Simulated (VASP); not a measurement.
# Ti3MnO8 (Cmmm) in VASP: single point with PBEsol

Aim: the single point of Ti3MnO8 with PBEsol.

Everything below comes from runs of VASP 6.6.1. Logs are shortened: lines on timing, memory, paths and dates and some standing lists are left out, and cuts for length are marked.

**1. The cell of the first run**

The structure is orthorhombic, space group Cmmm (No. 65). Conventional cell: a = 6.494 Å, b = 6.494 Å, c = 5.915 Å, α = 90.00°, β = 90.00°, γ = 90.00°. Within 2.5 Å of Mn (site symmetry mmm) lie 6 O at 1.92 to 1.95 Å. Within 2.6 Å of Ti (site symmetry mmm) lie 6 O at 1.95 to 1.99 Å. Ti (site symmetry mm2) has 6 O at 1.95 to 2.00 Å within 2.6 Å. O (site symmetry m2m) has 1 Mn at 1.95 Å and 2 Ti at 1.96 Å and 1 O at 2.59 Å within 2.6 Å. Within 2.6 Å of O (site symmetry m2m) lie 3 Ti at 1.95 to 1.99 Å and 1 O at 2.51 Å. Within 2.5 Å of O (site symmetry m) lie 1 Mn at 1.92 Å and 2 Ti at 1.95 to 2.00 Å and 1 O at 2.50 Å.

**2. Single point, PBEsol, collinear spin**

INCAR reads:

```
PREC = Accurate ; ENCUT = 600
EDIFF = 1E-6 ; ISMEAR = 0
SIGMA = 0.05 ; LREAL = False
LASPH = True ; NELM = 200
ALGO = Normal ; ISIF = 2
LWAVE = False ; LCHARG = False
ISPIN = 2 ; MAGMOM = 2.4 0.02 0.02 0.02 0 0 0.03 0.03 0 0 0.03 0.03
LORBIT = 11 ; LMAXMIX = 4
GGA = PS ; NBANDS = 64
GGA_COMPAT = False
```

KPOINTS reads:

```
Automatic mesh
0
Gamma
  4 4 3
```

POSCAR reads:

```
Ti3MnO8
1.0
    4.5922000000      0.0000000000      0.0000000000
    0.0000000000      4.5922000000      0.0000000000
    0.0000000000      0.0000000000      5.9148000000
Mn Ti O
1 3 8
Direct
    0.0000000000      1.0000000000      0.0000000000
    0.0000000000      1.0000000000      0.5000000000
    0.5000000000      0.5000000000      0.2485049831
    0.5000000000      0.5000000000      0.7514950169
    0.3005135671      0.3005135671      0.0000000000
    0.3065321194      0.3065321194      0.5000000000
    0.1923079824      0.8076920176      0.2460539924
    0.1923079824      0.8076920176      0.7539460076
    0.6994864329      0.6994864329      0.0000000000
    0.6934678806      0.6934678806      0.5000000000
    0.8076920176      0.1923079824      0.2460539924
    0.8076920176      0.1923079824      0.7539460076
```

Potentials or basis: VASP PAW PBE potentials, release 64 (Mn_pv, Ti_sv, O).

Launch:

```bash
cat potpaw_PBE.64/Mn_pv/POTCAR potpaw_PBE.64/Ti_sv/POTCAR potpaw_PBE.64/O/POTCAR > POTCAR
mpirun -np 1 vasp_std > vasp.out
```

OUTCAR:

```text
PREC = Accurate
   ENCUT = 600
   EDIFF = 1E-6
   ISMEAR = 0
   LREAL = False
   LASPH = True
   NELM = 200
   ISIF = 2
   ISPIN = 2
   LORBIT = 11
   GGA = PS

 ion  position               nearest neighbor table
   1  0.000  0.000  0.000-   7 1.92   8 1.92  11 1.92  12 1.92   5 1.95   9 1.95   2 2.96   2 2.96

   2  0.000  0.000  0.500-   7 1.95   8 1.95  11 1.95  12 1.95   6 1.99  10 1.99   1 2.96   1 2.96

   3  0.500  0.500  0.249-   6 1.95  10 1.95   9 1.96   5 1.96   7 2.00  11 2.00
   4  0.500  0.500  0.751-   6 1.95  10 1.95   9 1.96   5 1.96   8 2.00  12 2.00
   5  0.301  0.301  0.000-   1 1.95   3 1.96   4 1.96
   6  0.307  0.307  0.500-   3 1.95   4 1.95   2 1.99
   7  0.192  0.808  0.246-   1 1.92   2 1.95   3 2.00
   8  0.192  0.808  0.754-   1 1.92   2 1.95   4 2.00
   9  0.699  0.699  0.000-   1 1.95   3 1.96   4 1.96
  10  0.693  0.693  0.500-   3 1.95   4 1.95   2 1.99
  11  0.808  0.192  0.246-   1 1.92   2 1.95   3 2.00
  12  0.808  0.192  0.754-   1 1.92   2 1.95   4 2.00

  LATTYP: Found a simple tetragonal cell.
 ALAT       =     4.5922000000
 C/A-ratio  =     1.2880101041

  Lattice vectors:

 A1 = (   4.5922000000,   0.0000000000,   0.0000000000)
 A2 = (   0.0000000000,   4.5922000000,   0.0000000000)
 A3 = (   0.0000000000,   0.0000000000,   5.9148000000)

Analysis of symmetry for initial positions (statically):
=====================================================================
 Subroutine PRICEL returns:
 Original cell was already a primitive cell.

 Routine SETGRP: Setting up the symmetry group for a
 simple tetragonal supercell.

 Subroutine GETGRP returns: Found  8 space group operations
 (whereof  8 operations were pure point group operations)
 out of a pool of 16 trial point group operations.

The static configuration has the point symmetry D_2h.

Analysis of symmetry for dynamics (positions and initial velocities):
=====================================================================
 Subroutine PRICEL returns:
 Original cell was already a primitive cell.

 Routine SETGRP: Setting up the symmetry group for a
 simple tetragonal supercell.

 Subroutine GETGRP returns: Found  8 space group operations
 (whereof  8 operations were pure point group operations)
 out of a pool of 16 trial point group operations.

The dynamic configuration has the point symmetry D_2h.

Analysis of structural, dynamic, and magnetic symmetry:
=====================================================================
 Subroutine PRICEL returns:
 Original cell was already a primitive cell.

 Routine SETGRP: Setting up the symmetry group for a
 simple tetragonal supercell.

 Subroutine GETGRP returns: Found  8 space group operations
 (whereof  8 operations were pure point group operations)
 out of a pool of 16 trial point group operations.

The overall configuration has the point symmetry D_2h.

 Subroutine INISYM returns: Found  8 space group operations
 (whereof  8 operations are pure point group operations),
 and found     1 'primitive' translations

----------------------------------------------------------------------------------------

                                     Primitive cell

  volume of cell :     124.7331

  direct lattice vectors                    reciprocal lattice vectors
     4.592200000  0.000000000  0.000000000     0.217760550  0.000000000  0.000000000
     0.000000000  4.592200000  0.000000000     0.000000000  0.217760550  0.000000000
     0.000000000  0.000000000  5.914800000     0.000000000  0.000000000  0.169067424

  length of vectors
     4.592200000  4.592200000  5.914800000     0.217760550  0.217760550  0.169067424

  position of ions in fractional coordinates (direct lattice)
     0.000000000  0.000000000  0.000000000
     0.000000000  0.000000000  0.500000000
     0.500000000  0.500000000  0.248504983
     0.500000000  0.500000000  0.751495017
     0.300513567  0.300513567  0.000000000
     0.306532119  0.306532119  0.500000000
     0.192307982  0.807692018  0.246053992
     0.192307982  0.807692018  0.753946008
     0.699486433  0.699486433  0.000000000
     0.693467881  0.693467881  0.500000000
     0.807692018  0.192307982  0.246053992
     0.807692018  0.192307982  0.753946008

  ion indices of the primitive-cell ions
   primitive index   ion index
                 1           1
                 2           2
                 3           3
                 4           4
                 5           5
                 6           6
                 7           7
                 8           8
                 9           9
                10          10
                11          11
                12          12

[... 31 lines left out ...]
  0.250000  0.250000  0.000000      2.000000
 -0.250000  0.250000  0.000000      2.000000
  0.500000  0.250000  0.000000      4.000000
  0.500000  0.500000  0.000000      1.000000
  0.000000  0.000000  0.333333      2.000000
  0.250000  0.000000  0.333333      8.000000
  0.500000  0.000000  0.333333      4.000000
  0.250000  0.250000  0.333333      4.000000
 -0.250000  0.250000  0.333333      4.000000
  0.500000  0.250000  0.333333      8.000000
  0.500000  0.500000  0.333333      2.000000
   k-points           NKPTS =     14   k-points in BZ     NKDIM =     14   number of bands    NBANDS=     64
   number of dos      NEDOS =    301   number of ions     NIONS =     12
   total plane-waves  NPLWV =  76800
   dimension x,y,z NGX =    40 NGY =   40 NGZ =   48
   dimension x,y,z NGXF=    80 NGYF=   80 NGZF=   96
   ions per type =               1   3   8
   NGX,Y,Z   is equivalent  to a cutoff of  14.48, 14.48, 13.49 a.u.
   NGXF,Y,Z  is equivalent  to a cutoff of  28.96, 28.96, 26.98 a.u.
 SYSTEM =  unknown system
   PREC   = accura    normal or accurate (medium, high low for compatibility)
   ISTART =      0    job   : 0-new  1-cont  2-samecut
   ICHARG =      2    charge: 1-file 2-atom 10-const
   ISPIN  =      2    spin polarized calculation?
   LNONCOLLINEAR =      F non collinear calculations
   LSORBIT =      F    spin-orbit coupling
   LASPH  =      T    aspherical Exc in radial PAW
   ENCUT  =  600.0 eV  44.10 Ry    6.64 a.u.   9.17  9.17 11.81*2*pi/ulx,y,z
   NELM   =    200;   NELMIN=  2; NELMDL= -5     # of ELM steps
   EDIFF  = 0.1E-05   stopping-criterion for ELM
   LREAL  =      F    real-space projection
   EDIFFG = 0.1E-04   stopping-criterion for IOM
   NSW    =      0    number of steps for IOM
   IBRION =     -1    ionic relax: 0-MD 1-quasi-New 2-CG
   NFREE  =      0    steps in history (QN), initial steepest desc. (CG)
   ISIF   =      2    stress and relaxation
   ISYM   =      2    0-nonsym 1-usesym 2-fastsym
   POTIM  = 0.5000    time-step for ionic-motion
   TEBEG  =    0.0;   TEEND  =   0.0 temperature during run
   PSTRESS=    0.0 pullay stress
   NELECT =      97.0000    total number of electrons
   NUPDOWN=      -1.0000    fix difference up-down
   EMIN   =  10.00;   EMAX   =-10.00  energy-range for DOS
   EFERMI =   0.00;   METHOD = LEGACY
   ISMEAR =     0;   SIGMA  =   0.05  broadening in eV -4-tet -1-fermi 0-gaus
   EFERMI_NEDOS =   21; number of points for ismear=-14 and -15
   IALGO  =     38    algorithm
   IMIX   =      4    mixing-type and parameters
     AMIX     =   0.40;   BMIX     =  1.00
     AMIX_MAG =   1.60;   BMIX_MAG =  1.00
  volume/ion in A,a.u.               =      10.39        70.15
  Fermi-wavevector in a.u.,A,eV,Ry     =   1.505468  2.844922 30.836705  2.266434
  Thomas-Fermi vector in A             =   2.616313
   LORBIT       =     11    0 simple, 1 ext, 2 COOP (PROOUT), +10 PAW based schemes
   GGA     = PS    functional components
   LHFCALC =     F    Hartree Fock is set to
   AEXX    =    0.0000 exact exchange contribution
   IVDW    =     0    specifies the selected vdW correction
   LEPSILON=     F    determine dielectric tensor
   LRPA    =     F    only Hartree local field effects (RPA)
 spin polarized calculation
 Gauss-broadening in eV      SIGMA  =   0.05
  energy-cutoff  :      600.00
  volume of cell :      124.73
 maximum number of plane-waves:      4174
 NGX is ok and might be reduce to    40
   NGX = 19   NGY = 19   NGZ = 23

 number of electron      96.9999987 magnetization       3.0000890

 Free energy of the ion-electron system (eV)
  ---------------------------------------------------
  ext. energy  EPLUGINS =         0.00000000
  ---------------------------------------------------
  free energy    TOTEN  =      -109.13339197 eV

  energy without entropy =     -109.13339197  energy(sigma->0) =     -109.13339197

 E-fermi :   4.8541     XC(G=0): -11.6942

 val. band max:        4.5724724451   @ k =   0.5000   0.5000   0.3333
 cond. band min:       5.1581680903   @ k =   0.0000   0.0000   0.0000
 fundamental gap:      0.5856956452
 Fermi energy:         4.8541005252

 spin component 1

 k-point     1 :       0.0000    0.0000    0.0000
  band No.  band energies     occupation
      1     -52.2824      1.00000
      2     -52.2666      1.00000
      3     -52.2379      1.00000
      4     -45.5692      1.00000
      5     -45.4827      1.00000
      6     -45.4565      1.00000
[... 871 lines left out ...]
     59       7.7384      0.00000
     60       7.9081      0.00000
 Fermi energy:         4.8541005252

 spin component 2

 k-point     1 :       0.0000    0.0000    0.0000
  band No.  band energies     occupation
      1     -52.2546      1.00000
      2     -52.2395      1.00000
      3     -52.2098      1.00000
      4     -42.6288      1.00000
      5     -42.5533      1.00000
      6     -42.4742      1.00000
[... 871 lines left out ...]
     59       7.9574      0.00000
     60       8.4409      0.00000
 [bands above 60 left out]

------------------------ aborting loop because EDIFF is reached ----------------------------------------

  FORCE on cell =-STRESS in cart. coord.  units (eV):
  Direction    XX          YY          ZZ          XY          YZ          ZX
  --------------------------------------------------------------------------------------
  -------------------------------------------------------------------------------------
  Total       -5.1475663     -5.1475663     -7.2213267     -0.8469968      0.0000000      0.0000000
  in kB      -66.1197003    -66.1197003    -92.7568351    -10.8795440      0.0000000      0.0000000
  external PRESSURE =     -74.9987452 kB  Pullay stress =       0.0000000 kB

 VOLUME and BASIS-vectors are now :
 -----------------------------------------------------------------------------
  energy-cutoff  :      600.00
  volume of cell :      124.73
      direct lattice vectors                 reciprocal lattice vectors
     4.592200000  0.000000000  0.000000000     0.217760550  0.000000000  0.000000000
     0.000000000  4.592200000  0.000000000     0.000000000  0.217760550  0.000000000
     0.000000000  0.000000000  5.914800000     0.000000000  0.000000000  0.169067424

 POSITION                                       TOTAL-FORCE (eV/Angst)
 -----------------------------------------------------------------------------------
      0.00000      0.00000      0.00000         0.000000      0.000000      0.000000
      0.00000      0.00000      2.95740         0.000000      0.000000      0.000000
      2.29610      2.29610      1.46986         0.000000     -0.000000     -0.034236
      2.29610      2.29610      4.44494         0.000000      0.000000      0.034236
      1.38002      1.38002      0.00000        -0.129199     -0.129199      0.000000
      1.40766      1.40766      2.95740        -0.025240     -0.025240      0.000000
      0.88312      3.70908      1.45536        -0.066560      0.066560     -0.221469
      0.88312      3.70908      4.45944        -0.066560      0.066560      0.221469
      3.21218      3.21218      0.00000         0.129199      0.129199      0.000000
      3.18454      3.18454      2.95740         0.025240      0.025240      0.000000
      3.70908      0.88312      1.45536         0.066560     -0.066560     -0.221469
      3.70908      0.88312      4.45944         0.066560     -0.066560      0.221469
 -----------------------------------------------------------------------------------
    total drift:                               -0.000000     -0.000000      0.000000

  FREE ENERGIE OF THE ION-ELECTRON SYSTEM (eV)
  ---------------------------------------------------
  free  energy   TOTEN  =      -109.1333919748 eV

  energy  without entropy=     -109.1333919748  energy(sigma->0) =     -109.13339197

 total charge

# of ion       s       p       d       tot
------------------------------------------
    1        0.328   6.420   4.841  11.588
    2        2.224   6.297   1.711  10.233
    3        2.221   6.295   1.721  10.237
    4        2.221   6.295   1.721  10.237
    5        1.561   3.449   0.000   5.010
    6        1.564   3.479   0.000   5.043
    7        1.561   3.453   0.000   5.014
    8        1.561   3.453   0.000   5.014
    9        1.561   3.449   0.000   5.010
   10        1.564   3.479   0.000   5.043
   11        1.561   3.453   0.000   5.014
   12        1.561   3.453   0.000   5.014
--------------------------------------------------
tot         19.488  52.976   9.995  82.459

 magnetization (x)

# of ion       s       p       d       tot
------------------------------------------
    1        0.012   0.022   2.655   2.688
    2        0.004   0.003   0.024   0.031
    3        0.001   0.002   0.028   0.030
    4        0.001   0.002   0.028   0.030
    5       -0.001  -0.002   0.000  -0.003
    6        0.000   0.004   0.000   0.004
    7        0.000   0.026   0.000   0.026
    8        0.000   0.026   0.000   0.026
    9       -0.001  -0.002   0.000  -0.003
   10        0.000   0.004   0.000   0.004
   11        0.000   0.026   0.000   0.026
   12        0.000   0.026   0.000   0.026
--------------------------------------------------
tot          0.017   0.135   2.734   2.886
```

Run time: 11 min. Hardware: 1 thread of Intel Xeon 8259CL, shared host; peak memory 0.44 GiB.

What came out:

```yaml
Free_energy: -109.1334 eV
Pressure: -7.5 GPa
Largest_force: 0.241 eV/Å
Band_gap_on_the_k_mesh: 0.59 eV, indirect (least direct gap 0.67 eV)
Net_moment: 3.00 μB per cell
Site_moments: Mn +2.69; Ti +0.03; O -0.00, +0.00, +0.03 μB
Valence_electrons_inside_the_program's_atomic_spheres: Mn 11.59; Ti 10.23, 10.24; O 5.01, 5.04
```

Forces on the atoms (eV/Å):
```
Mn   0.000  0.000  0.000
Ti   0.000  0.000  0.000
Ti   0.000  0.000 -0.034
Ti   0.000  0.000  0.034
O   -0.129 -0.129  0.000
O   -0.025 -0.025  0.000
O   -0.067  0.067 -0.221
O   -0.067  0.067  0.221
O    0.129  0.129  0.000
O    0.025  0.025  0.000
O    0.067 -0.067 -0.221
O    0.067 -0.067  0.221
```

Stress tensor (GPa, compression positive):
```
-6.61 -1.09  0.00
-1.09 -6.61  0.00
 0.00  0.00 -9.28
```

Levels at points of the mesh, in eV from the valence-band top:
Spin up:
| k point | band 46 | band 47 | band 48 | band 49 | band 50 | band 51 | band 52 | band 53 | band 54 | band 55 |
| --- | --- | --- | --- | --- | --- | --- | --- | --- | --- | --- |
| (0.00, 0.00, 0.00) | -0.90 | -0.71 | -0.64 | -0.61 | -0.08 | 0.59 | 1.68 | 2.11 | 2.39 | 2.55 |
| (0.50, 0.00, 0.00) | -1.21 | -0.96 | -0.86 | -0.76 | -0.63 | 1.44 | 1.91 | 2.00 | 2.26 | 2.40 |
| (0.50, 0.50, 0.00) | -1.34 | -1.30 | -0.96 | -0.63 | -0.15 | 0.68 | 1.66 | 2.02 | 2.35 | 2.72 |
Spin down:
| k point | band 43 | band 44 | band 45 | band 46 | band 47 | band 48 | band 49 | band 50 | band 51 | band 52 |
| --- | --- | --- | --- | --- | --- | --- | --- | --- | --- | --- |
| (0.00, 0.00, 0.00) | -1.52 | -0.91 | -0.58 | -0.56 | -0.12 | 1.20 | 1.50 | 1.50 | 1.56 | 2.13 |
| (0.50, 0.00, 0.00) | -1.82 | -1.21 | -1.10 | -0.87 | -0.85 | 1.18 | 1.36 | 1.56 | 2.22 | 2.28 |
| (0.50, 0.50, 0.00) | -1.32 | -1.30 | -1.28 | -0.89 | -0.79 | 1.14 | 1.43 | 1.43 | 1.69 | 2.14 |

Caveat: the PAW data sets were made with another functional, which shifts forces and pressure a little; a cell with one magnetic atom can't hold antiferromagnetic order, which such compounds often take. PBEsol gaps usually lie below the measured ones, often by a third to a half.
